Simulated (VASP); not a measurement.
# NaWO3 (Pm-3m) in VASP: further runs

NaWO3 is run at these levels: PBEsol; tasks: single point.

All numbers are computed with VASP 6.6.1; they aren't measurements. Logs are shortened: lines on timing, memory, paths and dates and some standing lists are left out, and cuts for length are marked.

### 1 The cell of the first run

The structure is cubic, space group Pm-3m (No. 221). The conventional cell has a = 3.850 Å, b = 3.850 Å, c = 3.850 Å, α = 90.00°, β = 90.00°, γ = 90.00°. Na (site symmetry m-3m) has 12 O at 2.72 Å and 8 W at 3.33 Å within 3.6 Å. Within 2.6 Å of W (site symmetry m-3m) lie 6 O at 1.93 Å. Within 2.6 Å of O (site symmetry 4/mmm) lie 2 W at 1.93 Å.

### 2 Single point, PBEsol

The input, INCAR:

```
SYSTEM = NaWO3
PREC     = Accurate       ! precision mode
ENCUT    = 520            ! plane-wave cutoff, eV
EDIFF    = 1E-7           ! SCF threshold, eV
ISMEAR   = 0              ! smearing method
SIGMA    = 0.15           ! smearing width, eV
LREAL    = .False.        ! projectors in reciprocal space
LASPH    = .True.         ! aspherical terms in the spheres
NELM     = 60             ! most SCF steps
ALGO     = Normal         ! electronic algorithm
ISIF     = 2              ! what is computed and relaxed
LWAVE    = .False.        ! write WAVECAR
LCHARG   = .True.         ! write CHGCAR
GGA      = PS             ! functional
LELF     = .True.         ! ELF
LVHAR    = .True.       
NBANDS   = 28             ! bands
```

The input, KPOINTS:

```
regular mesh
0
Gamma
  12 12 12
  0 0 0
```

The input, POSCAR:

```
NaWO3
1.0
    3.8500000000      0.0000000000      0.0000000000
    0.0000000000      3.8500000000      0.0000000000
    0.0000000000      0.0000000000      3.8500000000
Na W O
1 1 3
Direct
    0.0000000000      0.0000000000      0.0000000000
    0.5000000000      0.5000000000      0.5000000000
    0.5000000000      0.5000000000      0.0000000000
    0.0000000000      0.5000000000      0.5000000000
    0.5000000000      0.0000000000      0.5000000000
```

Potentials or basis: VASP PAW PBE potentials, release 64 (Na_pv, W_sv, O).

Launch:

```sh
> cat potpaw_PBE.64/Na_pv/POTCAR potpaw_PBE.64/W_sv/POTCAR potpaw_PBE.64/O/POTCAR > POTCAR
> mpirun -np 1 vasp_std > vasp.out
```

OUTCAR:

```text
SYSTEM = NaWO3
   PREC = Accurate
   ENCUT = 520
   EDIFF = 1E-7
   ISMEAR = 0
   LREAL = .False.
   LASPH = .True.
   NELM = 60
   ISIF = 2
   GGA = PS

 ion  position               nearest neighbor table
   1  0.000  0.000  0.000-
   2  0.500  0.500  0.500-   3 1.93   4 1.93   5 1.93   3 1.93   5 1.93   4 1.93
   3  0.500  0.500  0.000-   2 1.93   2 1.93
   4  0.000  0.500  0.500-   2 1.93   2 1.93
   5  0.500  0.000  0.500-   2 1.93   2 1.93

  LATTYP: Found a simple cubic cell.
 ALAT       =     3.8500000000

  Lattice vectors:

 A1 = (   3.8500000000,   0.0000000000,   0.0000000000)
 A2 = (   0.0000000000,   3.8500000000,   0.0000000000)
 A3 = (   0.0000000000,   0.0000000000,   3.8500000000)

Analysis of symmetry for initial positions (statically):
=====================================================================
 Subroutine PRICEL returns:
 Original cell was already a primitive cell.

 Routine SETGRP: Setting up the symmetry group for a
 simple cubic supercell.

 Subroutine GETGRP returns: Found 48 space group operations
 (whereof 48 operations were pure point group operations)
 out of a pool of 48 trial point group operations.

The static configuration has the point symmetry O_h .

Analysis of symmetry for dynamics (positions and initial velocities):
=====================================================================
 Subroutine PRICEL returns:
 Original cell was already a primitive cell.

 Routine SETGRP: Setting up the symmetry group for a
 simple cubic supercell.

 Subroutine GETGRP returns: Found 48 space group operations
 (whereof 48 operations were pure point group operations)
 out of a pool of 48 trial point group operations.

The dynamic configuration has the point symmetry O_h .

 Subroutine INISYM returns: Found 48 space group operations
 (whereof 48 operations are pure point group operations),
 and found     1 'primitive' translations

----------------------------------------------------------------------------------------

                                     Primitive cell

  volume of cell :      57.0666

  direct lattice vectors                    reciprocal lattice vectors
     3.850000000  0.000000000  0.000000000     0.259740260  0.000000000  0.000000000
     0.000000000  3.850000000  0.000000000     0.000000000  0.259740260  0.000000000
     0.000000000  0.000000000  3.850000000     0.000000000  0.000000000  0.259740260

  length of vectors
     3.850000000  3.850000000  3.850000000     0.259740260  0.259740260  0.259740260

  position of ions in fractional coordinates (direct lattice)
     0.000000000  0.000000000  0.000000000
     0.500000000  0.500000000  0.500000000
     0.500000000  0.500000000  0.000000000
     0.000000000  0.500000000  0.500000000
     0.500000000  0.000000000  0.500000000

  ion indices of the primitive-cell ions
   primitive index   ion index
                 1           1
                 2           2
                 3           3
                 4           4
                 5           5

----------------------------------------------------------------------------------------

 KPOINTS: regular mesh

Automatic generation of k-mesh.
 Grid dimensions read from file:
 generate k-points for:   12   12   12

 Generating k-lattice:

  Cartesian coordinates                     Fractional coordinates (reciprocal lattice)
     0.021645022  0.000000000  0.000000000     0.083333333  0.000000000  0.000000000
     0.000000000  0.021645022  0.000000000     0.000000000  0.083333333  0.000000000
     0.000000000  0.000000000  0.021645022     0.000000000  0.000000000  0.083333333

  Length of vectors
     0.021645022  0.021645022  0.021645022

  Shift w.r.t. Gamma in fractional coordinates (k-lattice)
     0.000000000  0.000000000  0.000000000

 Subroutine IBZKPT returns following result:
 ===========================================

 Found     84 irreducible k-points:

 Following reciprocal coordinates:
            Coordinates               Weight
  0.000000  0.000000  0.000000      1.000000
  0.083333  0.000000  0.000000      6.000000
  0.166667  0.000000  0.000000      6.000000
  0.250000  0.000000  0.000000      6.000000
  0.333333  0.000000  0.000000      6.000000
  0.416667  0.000000  0.000000      6.000000
[... 16 lines left out ...]
  0.333333  0.333333  0.000000     12.000000
  0.416667  0.333333  0.000000     24.000000
 [... further k-points ...]
   k-points           NKPTS =     84   k-points in BZ     NKDIM =     84   number of bands    NBANDS=     28
   number of dos      NEDOS =    301   number of ions     NIONS =      5
   total plane-waves  NPLWV =  27000
   dimension x,y,z NGX =    30 NGY =   30 NGZ =   30
   dimension x,y,z NGXF=    60 NGYF=   60 NGZF=   60
   ions per type =               1   1   3
   NGX,Y,Z   is equivalent  to a cutoff of  12.95, 12.95, 12.95 a.u.
   NGXF,Y,Z  is equivalent  to a cutoff of  25.91, 25.91, 25.91 a.u.
 SYSTEM =  NaWO3
   PREC   = accura    normal or accurate (medium, high low for compatibility)
   ISTART =      0    job   : 0-new  1-cont  2-samecut
   ICHARG =      2    charge: 1-file 2-atom 10-const
   ISPIN  =      1    spin polarized calculation?
   LNONCOLLINEAR =      F non collinear calculations
   LSORBIT =      F    spin-orbit coupling
   LASPH  =      T    aspherical Exc in radial PAW
   ENCUT  =  520.0 eV  38.22 Ry    6.18 a.u.   7.16  7.16  7.16*2*pi/ulx,y,z
   NELM   =     60;   NELMIN=  2; NELMDL= -5     # of ELM steps
   EDIFF  = 0.1E-06   stopping-criterion for ELM
   LREAL  =      F    real-space projection
   EDIFFG = 0.1E-05   stopping-criterion for IOM
   NSW    =      0    number of steps for IOM
   IBRION =     -1    ionic relax: 0-MD 1-quasi-New 2-CG
   NFREE  =      0    steps in history (QN), initial steepest desc. (CG)
   ISIF   =      2    stress and relaxation
   ISYM   =      2    0-nonsym 1-usesym 2-fastsym
   POTIM  = 0.5000    time-step for ionic-motion
   TEBEG  =    0.0;   TEEND  =   0.0 temperature during run
   PSTRESS=    0.0 pullay stress
   NELECT =      39.0000    total number of electrons
   NUPDOWN=      -1.0000    fix difference up-down
   EMIN   =  10.00;   EMAX   =-10.00  energy-range for DOS
   EFERMI =   0.00;   METHOD = LEGACY
   ISMEAR =     0;   SIGMA  =   0.15  broadening in eV -4-tet -1-fermi 0-gaus
   EFERMI_NEDOS =   21; number of points for ismear=-14 and -15
   IALGO  =     38    algorithm
   IMIX   =      4    mixing-type and parameters
     AMIX     =   0.40;   BMIX     =  1.00
     AMIX_MAG =   1.60;   BMIX_MAG =  1.00
  volume/ion in A,a.u.               =      11.41        77.02
  Fermi-wavevector in a.u.,A,eV,Ry     =   1.442012  2.725008 28.291948  2.079400
  Thomas-Fermi vector in A             =   2.560580
   LORBIT       =      0    0 simple, 1 ext, 2 COOP (PROOUT), +10 PAW based schemes
   GGA     = PS    functional components
   LHFCALC =     F    Hartree Fock is set to
   AEXX    =    0.0000 exact exchange contribution
   IVDW    =     0    specifies the selected vdW correction
   LEPSILON=     F    determine dielectric tensor
   LRPA    =     F    only Hartree local field effects (RPA)
 non-spin polarized calculation
 Gauss-broadening in eV      SIGMA  =   0.15
  energy-cutoff  :      520.00
  volume of cell :       57.07
 maximum number of plane-waves:      1568
 NGX is ok and might be reduce to    30
   NGX = 15   NGY = 15   NGZ = 15

 number of electron      39.0000038 magnetization

 Free energy of the ion-electron system (eV)
  ---------------------------------------------------
  ext. energy  EPLUGINS =         0.00000000
  ---------------------------------------------------
  free energy    TOTEN  =       -41.61469876 eV

  energy without entropy =      -41.60658274  energy(sigma->0) =      -41.61064075

 E-fermi :   6.2812     XC(G=0): -11.1165

 val. band max:        6.2606805944   @ k =   0.5000   0.1667   0.1667
 cond. band min:       6.3021269565   @ k =   0.1667   0.1667   0.1667
 fundamental gap:      0.0414463620
 Fermi energy:         6.2811797682

 k-point     1 :       0.0000    0.0000    0.0000
  band No.  band energies     occupation
      1     -69.8927      2.00000
      2     -34.2010      2.00000
      3     -34.2010      2.00000
      4     -34.2010      2.00000
      5     -18.2462      2.00000
      6     -18.2462      2.00000
[... 20 lines left out ...]
     27      14.6442      0.00000
     28      17.3254      0.00000

 k-point     2 :       0.0833    0.0000    0.0000
  band No.  band energies     occupation
      1     -69.8927      2.00000
      2     -34.2064      2.00000
      3     -34.2007      2.00000
      4     -34.2007      2.00000
      5     -18.2493      2.00000
      6     -18.2461      2.00000
[... 20 lines left out ...]
     27      14.7607      0.00000
     28      17.2661      0.00000

 k-point     3 :       0.1667    0.0000    0.0000
  band No.  band energies     occupation
      1     -69.8926      2.00000
      2     -34.2211      2.00000
      3     -34.2001      2.00000
      4     -34.2001      2.00000
      5     -18.2574      2.00000
      6     -18.2458      2.00000
[... 20 lines left out ...]
     27      15.0896      0.00000
     28      17.3379      0.00000

 k-point     4 :       0.2500    0.0000    0.0000
  band No.  band energies     occupation
      1     -69.8924      2.00000
      2     -34.2410      2.00000
      3     -34.1992      2.00000
      4     -34.1992      2.00000
      5     -18.2684      2.00000
      6     -18.2454      2.00000
[... 20 lines left out ...]
     27      15.5686      0.00000
     28      17.6915      0.00000

 k-point     5 :       0.3333    0.0000    0.0000
  band No.  band energies     occupation
      1     -69.8923      2.00000
      2     -34.2609      2.00000
      3     -34.1983      2.00000
      4     -34.1983      2.00000
      5     -18.2793      2.00000
      6     -18.2449      2.00000
[... 20 lines left out ...]
     27      16.0932      0.00000
     28      17.9123      0.00000

 k-point     6 :       0.4167    0.0000    0.0000
  band No.  band energies     occupation
      1     -69.8922      2.00000
      2     -34.2753      2.00000
      3     -34.1976      2.00000
      4     -34.1976      2.00000
      5     -18.2871      2.00000
      6     -18.2446      2.00000
[... 463 lines left out ...]
      5     -18.2768      2.00000
      6     -18.2570      2.00000
[... 20 lines left out ...]
     27      15.4134      0.00000
     28      16.5245      0.00000

 k-point    22 :       0.5000    0.2500    0.0000
  band No.  band energies     occupation
      1     -69.8919      2.00000
      2     -34.2787      2.00000
      3     -34.2373      2.00000
      4     -34.1956      2.00000
      5     -18.2788      2.00000
      6     -18.2565      2.00000
[... 20 lines left out ...]
     27      15.5468      0.00000
     28      16.4487      0.00000

 k-point    23 :       0.3333    0.3333    0.0000
  band No.  band energies     occupation
      1     -69.8919      2.00000
      2     -34.2582      2.00000
      3     -34.2580      2.00000
      4     -34.1956      2.00000
      5     -18.2696      2.00000
      6     -18.2632      2.00000
[... 20 lines left out ...]
     27      14.7910      0.00000
     28      16.3500      0.00000

 k-point    24 :       0.4167    0.3333    0.0000
  band No.  band energies     occupation
      1     -69.8918      2.00000
      2     -34.2725      2.00000
      3     -34.2574      2.00000
      4     -34.1949      2.00000
      5     -18.2720      2.00000
      6     -18.2631      2.00000
[... 20 lines left out ...]
     27      15.2726      0.00000
     28      16.0989      0.00000

 [... further k-points ...]

------------------------ aborting loop because EDIFF is reached ----------------------------------------

  FORCE on cell =-STRESS in cart. coord.  units (eV):
  Direction    XX          YY          ZZ          XY          YZ          ZX
  --------------------------------------------------------------------------------------
  -------------------------------------------------------------------------------------
  Total        2.1722379      2.1722379      2.1722379     -0.0000000      0.0000000     -0.0000000
  in kB       60.9867903     60.9867903     60.9867903     -0.0000000      0.0000000     -0.0000000
  external PRESSURE =      60.9867903 kB  Pullay stress =       0.0000000 kB

 VOLUME and BASIS-vectors are now :
 -----------------------------------------------------------------------------
  energy-cutoff  :      520.00
  volume of cell :       57.07
      direct lattice vectors                 reciprocal lattice vectors
     3.850000000  0.000000000  0.000000000     0.259740260  0.000000000  0.000000000
     0.000000000  3.850000000  0.000000000     0.000000000  0.259740260  0.000000000
     0.000000000  0.000000000  3.850000000     0.000000000  0.000000000  0.259740260

 POSITION                                       TOTAL-FORCE (eV/Angst)
 -----------------------------------------------------------------------------------
      0.00000      0.00000      0.00000         0.000000      0.000000      0.000000
      1.92500      1.92500      1.92500         0.000000      0.000000      0.000000
      1.92500      1.92500      0.00000         0.000000      0.000000      0.000000
      0.00000      1.92500      1.92500         0.000000      0.000000      0.000000
      1.92500      0.00000      1.92500         0.000000      0.000000      0.000000
 -----------------------------------------------------------------------------------
    total drift:                                0.000000      0.000000     -0.000000

  FREE ENERGIE OF THE ION-ELECTRON SYSTEM (eV)
  ---------------------------------------------------
  free  energy   TOTEN  =       -41.6146987580 eV

  energy  without entropy=      -41.6065827425  energy(sigma->0) =      -41.61064075
```

It took 99 s on 1 thread of Intel Xeon Platinum 8375C at 2.90GHz (Ice Lake), shared host; peak memory 0.26 GiB.

Results:

```yaml
Free_energy: -41.6147 eV
Pressure: 6.1 GPa
Band_gap_on_the_k_mesh: zero (an odd number of electrons rules out a gap without spin polarisation)
```

Caveat: the cell stands under pressure; the PAW data sets were made with another functional, which shifts forces and pressure a little; spin-orbit coupling is left out, which moves the levels of the heavy elements; an odd number of electrons without spin polarisation forces a metal; a magnetic or distorted state may lie lower.

(Part 1 of 2 ends here.)
